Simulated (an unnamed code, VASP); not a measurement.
# YPO4 in two plane-wave programs, part 2 of 2

Aim: how closely do two programs agree when they are given the same cell, functional and k mesh? Of the first pair: The structure shown is the start of the unnamed-code relaxation below; VASP solves that cell, so the two are compared at the walk's first step.

VASP 6.6.1 and the unnamed code.

So far: Set-up; the unnamed code: relaxation, PBE0 form with 29.9 % exact exchange.

## Step 3: VASP: single point, PBE0 form with 29.9 % exact exchange, start cell, pair 1

Level of this step: PBE0 form with an exact-exchange share of 0.299; plane waves and PAW (Y_sv, P, O) (VASP).

The same cell, functional and mesh now go to VASP, with its own data sets.

Lines of VASP's logs that name or quote its potential files are left out.

The run reads the wave functions of an earlier VASP run, which isn't shown here.

File INCAR:

```
SYSTEM = YPO4
PREC = Accurate
ENCUT = 520
EDIFF = 1E-06
NELM = 100
ISMEAR = 0
SIGMA = 0.01
LREAL = Auto
ALGO = Normal
LHFCALC = .TRUE.
AEXX = 0.299
GGA = PE
LASPH = .TRUE.
NBANDS = 193
PRECFOCK = Fast
LORBIT = 11
LWAVE = .FALSE.
LCHARG = .FALSE.
ISIF = 2
```

File POSCAR:

```
YPO4
1.0
    0.0000000000      6.8916727531      6.0013691454
    6.8916727531      0.0000000000      6.0013691454
    6.8916727531      6.8916727531      0.0000000000
Y P O
8 8 32
Direct
    0.0000000000      0.0000000000      0.0000000000
    0.2500000356      0.2500000356      0.2499999098
    0.4999999879      0.4999999879      0.5000000479
    0.7500000235      0.7500000235      0.7499999577
    0.1250000391      0.6249999844      0.8749999968
    0.3749999188      0.8750000093      0.1250000266
    0.6250000570      0.1249999665      0.3749999788
    0.8749999367      0.3749999913      0.6250000445
    0.1249999665      0.6250000570      0.3749999788
    0.3749999913      0.8749999367      0.6250000445
    0.6249999844      0.1250000391      0.8749999968
    0.8750000093      0.3749999188      0.1250000266
    0.0000000000      0.0000000000      0.4999999454
    0.2500000356      0.2500000356      0.7500000002
    0.4999999879      0.4999999879      0.9999999575
    0.7500000235      0.7500000235      0.2500000123
    0.0816679925      0.2570840407      0.7429159951
    0.3316679448      0.5070839930      0.9929159882
    0.5816679804      0.7570840286      0.2429160072
    0.8316679627      0.0070839751      0.4929159703
    0.2066680316      0.8820840251      0.7933320043
    0.4566679413      0.1320840442      0.0433320040
    0.7066680495      0.3820840072      0.2933319864
    0.9566680017      0.6320839595      0.5433319794
    0.1320839716      0.4566680139      0.3679159737
    0.3820840798      0.7066679769      0.6179159560
    0.6320839595      0.9566680017      0.8679160217
    0.8820840251      0.2066680316      0.1179160107
    0.0070839751      0.8316679627      0.6683320185
    0.2570839682      0.0816680650      0.9183319708
    0.5070839930      0.3316679448      0.1683320006
    0.7570839560      0.5816680529      0.4183319829
    0.1683320131      0.9929160007      0.3316679323
    0.4183319954      0.2429159472      0.5816680404
    0.6683320310      0.4929159828      0.8316679502
    0.9183319833      0.7429159351      0.0816680525
    0.0433320466      0.3679159437      0.1320840016
    0.2933320096      0.6179160519      0.3820839840
    0.5433319619      0.8679160041      0.6320839770
    0.7933320275      0.1179160339      0.8820840019
    0.1179160339      0.7933320275      0.2066680083
    0.3679160163      0.0433319740      0.4566679713
    0.6179159793      0.2933320822      0.7066679536
    0.8679160041      0.5433319619      0.9566680193
    0.2429160197      0.4183319228      0.7570840161
    0.4929159828      0.6683320310      0.0070839626
    0.7429160076      0.9183319107      0.2570840282
    0.9929160007      0.1683320131      0.5070839805
```

File KPOINTS:

```
Automatic mesh
0
Gamma
1 1 1
0 0 0
```

PAW data sets: Y_sv, P and O (PBE family, release 64).

Started as:

```console
$ export OMP_NUM_THREADS=3
$ mpirun -np 1 vasp_gam
```

Numbers of over 12 decimals in the logs are rounded to 6 here.

Output:

```text
[banner, memory and clock lines left out]
running    1 mpi-ranks, on    1 nodes
[...]
Offloading initialized ...    1 GPUs detected
[...]
LDA part: xc-table for (Slater+PW92), standard interpolation
 found WAVECAR, reading the header
 POSCAR, INCAR and KPOINTS ok, starting setup
[...]
reading WAVECAR
 the WAVECAR file was read successfully
 initial charge from wavefunction
 entering main loop
       N       E                     dE             d eps       ncg     rms          rms(c)
DAV:   1    -0.544705366929E+03   -0.54471E+03   -0.11726E+01   436   0.116E+01    0.757E+00
DAV:   2    -0.544941142680E+03   -0.23578E+00   -0.11391E+00   452   0.261E+00    0.732E+00
DAV:   3    -0.544869040142E+03    0.72103E-01   -0.11385E-01   419   0.107E+00    0.446E+00
DAV:   4    -0.544853787774E+03    0.15252E-01   -0.67532E-02   435   0.662E-01    0.270E+00
[...]
DAV:   9    -0.544847868233E+03    0.34303E-04   -0.45167E-05   515   0.180E-02    0.201E-01
DAV:  10    -0.544847861865E+03    0.63686E-05   -0.13475E-05   467   0.999E-03    0.115E-01
DAV:  11    -0.544847861669E+03    0.19597E-06   -0.33669E-06   315   0.570E-03
   1 F= -.54484786E+03 E0= -.54484786E+03  d E =-.409121E-59
```

OUTCAR, selected parts (step 3):

```text
  Total      -12.8971907    -12.8971907    -12.9140577      0.0000000      0.0000000      0.0000000
  in kB      -36.2473343    -36.2473343    -36.2947387      0.0000000      0.0000000      0.0000000
  external PRESSURE =     -36.2631358 kB  Pullay stress =       0.0000000 kB

 POSITION                                       TOTAL-FORCE (eV/Angst)
 -----------------------------------------------------------------------------------
      0.00000      0.00000      0.00000         0.000000     -0.000000      0.000000
      3.44584      3.44584      3.00068         0.000000     -0.000000      0.000000
      6.89167      6.89167      6.00137         0.000000     -0.000000      0.000000
     10.33751     10.33751      9.00205         0.000000     -0.000000      0.000000
     10.33751      6.89167      4.50103         0.000000     -0.000000      0.000000
      6.89167      3.44584      7.50171         0.000000     -0.000000      0.000000
      3.44584      6.89167      4.50103         0.000000     -0.000000      0.000000
      6.89167     10.33751      7.50171         0.000000     -0.000000      0.000000
      6.89167      3.44584      4.50103         0.000000     -0.000000      0.000000
     10.33751      6.89167      7.50171         0.000000     -0.000000      0.000000
      6.89167     10.33751      4.50103         0.000000     -0.000000      0.000000
      3.44584      6.89167      7.50171         0.000000     -0.000000      0.000000
      3.44584      3.44584      0.00000         0.000000     -0.000000      0.000000
      6.89167      6.89167      3.00068         0.000000     -0.000000      0.000000
[...]
-----------------------------------------------------------------------------------
    total drift:                                0.000429     -0.000242      0.000001

  FREE ENERGIE OF THE ION-ELECTRON SYSTEM (eV)
  ---------------------------------------------------
  free  energy   TOTEN  =      -544.8478616686 eV

  energy  without entropy=     -544.8478616686  energy(sigma->0) =     -544.84786167

[... 3 further parts left out ...]
[key lines of the parts left out:]
E-fermi :   0.4027
```

The run ends at a pressure of -3.63 GPa, with forces up to 0.93 eV/Å.

## Step 4: Differences

Known differences besides the potentials themselves: exact exchange at q = 0 is treated differently, which shows on coarse meshes; VASP keeps PBE cores, the unnamed code makes them for the functional; fixed occupations in the unnamed code, narrow Gaussian smearing in VASP; the cutoff is 420 eV in the unnamed code and 520 eV in VASP (PREC = Accurate, projectors in real space); VASP takes a coarser grid for exact exchange (PRECFOCK = Fast). Total energies have different zeros and are not compared.

Forces on 7 of the 48 atoms, those with the largest forces and the largest differences (eV/Å; atoms numbered as in POSCAR):

```tsv
atom	unnamed code x, y, z	VASP x, y, z
O26	0.656, 0.000, 0.505	0.726, 0.000, 0.578
O27	0.656, 0.000, 0.505	0.726, 0.000, 0.578
O28	0.656, 0.000, 0.505	0.726, 0.000, 0.578
O29	0.000, -0.656, 0.505	0.000, -0.726, 0.578
O30	0.000, -0.656, 0.505	0.000, -0.726, 0.578
O31	0.000, -0.656, 0.505	0.000, -0.726, 0.578
O32	0.000, -0.656, 0.505	0.000, -0.726, 0.578
```

The forces differ by 48 meV/Å r.m.s., which is 10.9 % of the r.m.s. force of 0.437 eV/Å (both taken over all components).

## Step 5: unnamed code: relaxation, PBE0 form with 29.9 % exact exchange

This run makes the geometry at which the two programs are then compared.

The structure compared here is the end of the unnamed-code relaxation.

This is the run of step 2 again, met here at its other cell.

## Step 6: VASP: single point, PBE0 form with 29.9 % exact exchange, relaxed atoms in a fixed cell, pair 2

The same cell, functional and mesh now go to VASP, with its own data sets.

The run reads the wave functions of an earlier VASP run, which isn't shown here.

INCAR is that of step 3.

File POSCAR:

```
YPO4
1.0
    0.0000000000      6.8916727500      6.0013691500
    6.8916727500      0.0000000000      6.0013691500
    6.8916727500      6.8916727500      0.0000000000
Y P O
8 8 32
Direct
    0.0000000000      0.0000000000      0.0000000000
    0.2500000000      0.2500000000      0.2500000000
    0.5000000000      0.5000000000      0.5000000000
    0.7500000000      0.7500000000      0.7500000000
    0.1250000000      0.6250000000      0.8750000000
    0.3750000000      0.8750000000      0.1250000000
    0.6250000000      0.1250000000      0.3750000000
    0.8750000000      0.3750000000      0.6250000000
    0.1250000000      0.6250000000      0.3750000000
    0.3750000000      0.8750000000      0.6250000000
    0.6250000000      0.1250000000      0.8750000000
    0.8750000000      0.3750000000      0.1250000000
    0.0000000000      0.0000000000      0.5000000000
    0.2500000000      0.2500000000      0.7500000000
    0.5000000000      0.5000000000      0.0000000000
    0.7500000000      0.7500000000      0.2500000000
    0.0832449478      0.2570757538      0.7429242462
    0.3332449478      0.5070757538      0.9929242462
    0.5832449478      0.7570757538      0.2429242462
    0.8332449478      0.0070757538      0.4929242462
    0.2082449478      0.8820757538      0.7917550522
    0.4582449478      0.1320757538      0.0417550522
    0.7082449478      0.3820757538      0.2917550522
    0.9582449478      0.6320757538      0.5417550522
    0.1320757538      0.4582449478      0.3679242462
    0.3820757538      0.7082449478      0.6179242462
    0.6320757538      0.9582449478      0.8679242462
    0.8820757538      0.2082449478      0.1179242462
    0.0070757538      0.8332449478      0.6667550522
    0.2570757538      0.0832449478      0.9167550522
    0.5070757538      0.3332449478      0.1667550522
    0.7570757538      0.5832449478      0.4167550522
    0.1667550522      0.9929242462      0.3332449478
    0.4167550522      0.2429242462      0.5832449478
    0.6667550522      0.4929242462      0.8332449478
    0.9167550522      0.7429242462      0.0832449478
    0.0417550522      0.3679242462      0.1320757538
    0.2917550522      0.6179242462      0.3820757538
    0.5417550522      0.8679242462      0.6320757538
    0.7917550522      0.1179242462      0.8820757538
    0.1179242462      0.7917550522      0.2082449478
    0.3679242462      0.0417550522      0.4582449478
    0.6179242462      0.2917550522      0.7082449478
    0.8679242462      0.5417550522      0.9582449478
    0.2429242462      0.4167550522      0.7570757538
    0.4929242462      0.6667550522      0.0070757538
    0.7429242462      0.9167550522      0.2570757538
    0.9929242462      0.1667550522      0.5070757538
```

KPOINTS is that of step 3.

Output:

```text
[... set-up lines as in an earlier step ...]
 entering main loop
       N       E                     dE             d eps       ncg     rms          rms(c)
DAV:   1    -0.544950855467E+03   -0.54495E+03   -0.11548E+01   444   0.115E+01    0.772E+00
DAV:   2    -0.545181016471E+03   -0.23016E+00   -0.11075E+00   476   0.257E+00    0.739E+00
DAV:   3    -0.545108563286E+03    0.72453E-01   -0.10932E-01   419   0.107E+00    0.449E+00
DAV:   4    -0.545093377442E+03    0.15186E-01   -0.67595E-02   435   0.663E-01    0.276E+00
[...]
DAV:   9    -0.545087618180E+03    0.33462E-04   -0.43719E-05   515   0.180E-02    0.201E-01
DAV:  10    -0.545087612132E+03    0.60479E-05   -0.13494E-05   459   0.101E-02    0.115E-01
DAV:  11    -0.545087612086E+03    0.46297E-07   -0.33410E-06   315   0.568E-03
   1 F= -.54508761E+03 E0= -.54508761E+03  d E =-.269792E-62
```

Hardware: 1 × NVIDIA H100 80GB HBM3 (shared with other runs) with 1 MPI rank × 3 threads of AMD EPYC 7R13 (Zen 3), shared host.

OUTCAR, selected parts (step 6):

```text
  Total       -5.1142725     -5.1142725     -4.5065895      0.0000000      0.0000000      0.0000000
  in kB      -14.3735756    -14.3735756    -12.6656927      0.0000000      0.0000000      0.0000000
  external PRESSURE =     -13.8042813 kB  Pullay stress =       0.0000000 kB

 POSITION                                       TOTAL-FORCE (eV/Angst)
 -----------------------------------------------------------------------------------
      0.00000      0.00000      0.00000        -0.000000     -0.000000      0.000000
      3.44584      3.44584      3.00068        -0.000000     -0.000000      0.000000
      6.89167      6.89167      6.00137         0.000000     -0.000000      0.000000
     10.33751     10.33751      9.00205        -0.000000     -0.000000      0.000000
     10.33751      6.89167      4.50103         0.000000     -0.000000      0.000000
      6.89167      3.44584      7.50171         0.000000     -0.000000     -0.000000
      3.44584      6.89167      4.50103         0.000000     -0.000000     -0.000000
      6.89167     10.33751      7.50171         0.000000     -0.000000      0.000000
      6.89167      3.44584      4.50103        -0.000000     -0.000000     -0.000000
     10.33751      6.89167      7.50171        -0.000000     -0.000000     -0.000000
      6.89167     10.33751      4.50103        -0.000000     -0.000000     -0.000000
      3.44584      6.89167      7.50171        -0.000000     -0.000000      0.000000
      3.44584      3.44584      0.00000        -0.000000     -0.000000      0.000000
      6.89167      6.89167      3.00068        -0.000000     -0.000000     -0.000000
[...]
-----------------------------------------------------------------------------------
    total drift:                                0.000260     -0.000324      0.000004

  FREE ENERGIE OF THE ION-ELECTRON SYSTEM (eV)
  ---------------------------------------------------
  free  energy   TOTEN  =      -545.0876120858 eV

  energy  without entropy=     -545.0876120858  energy(sigma->0) =     -545.08761209

[... 1 part as in an earlier step ...]

[... 2 further parts left out ...]
[key lines of the parts left out:]
E-fermi :   0.4183
```

The run ends at a pressure of -1.38 GPa, with forces up to 0.10 eV/Å.

## Step 7: Comparison

Both answers:

```tsv
quantity	unnamed code	VASP	difference
gap on the k mesh (eV)	9.393	9.457	-0.064
```

Forces on 7 of the 48 atoms, those with the largest forces and the largest differences (eV/Å; atoms numbered as in POSCAR):

```tsv
atom	unnamed code x, y, z	VASP x, y, z
O26	-0.027, 0.000, -0.005	0.063, 0.000, 0.084
O27	-0.027, 0.000, -0.005	0.063, 0.000, 0.084
O28	-0.027, 0.000, -0.005	0.063, 0.000, 0.084
O29	0.000, 0.027, -0.005	0.000, -0.063, 0.084
O30	0.000, 0.027, -0.005	0.000, -0.063, 0.084
O31	0.000, 0.027, -0.005	0.000, -0.063, 0.084
O32	0.000, 0.027, -0.005	0.000, -0.063, 0.084
```

The forces differ by 59 meV/Å r.m.s., where the r.m.s. force is 0.013 eV/Å in the unnamed code and 0.049 eV/Å in VASP: the atoms lie near their places of rest in the unnamed code, so a percentage would say little (all taken over all components). A gap on the mesh is an upper bound, since the band edges may lie between its points.

## Step 8: What came out

```
r.m.s. force difference (single point, PBE0 form with 29.9 % exact exchange, start cell, pair 1)                            : 11 % of the r.m.s. force
r.m.s. force difference (single point, PBE0 form with 29.9 % exact exchange, relaxed atoms in a fixed cell, pair 2)         : 59 meV/Å
difference in gap on the k mesh (single point, PBE0 form with 29.9 % exact exchange, relaxed atoms in a fixed cell, pair 2) : -0.064 eV
```

The r.m.s. force difference is 59 meV/Å (single point, PBE0 form with 29.9 % exact exchange, relaxed atoms in a fixed cell, pair 2), beyond the 12 meV/Å picked in this series as the mark of a large difference. What causes the difference of the single point, PBE0 form with 29.9 % exact exchange, start cell, pair 1 pair stays open here. What causes the difference of the single point, PBE0 form with 29.9 % exact exchange, relaxed atoms in a fixed cell, pair 2 pair stays open here. How closely two codes agree says nothing of how well the functional describes the real material.

[Lines on the potential files, build, host, timing and source positions are cut from VASP's logs without a mark.]

[Logs are printed without paths, hosts, clocks, repeated set-up lines and the standing remarks that a program may print on its own settings, such as how far it seeks lower states.]

[Hosts, paths, dates, database ids (printed as entryN), source tags and the programs' standing remarks are cut or masked in the printed files.]

[VASP runs that did not converge can be left out without a line of their own.]
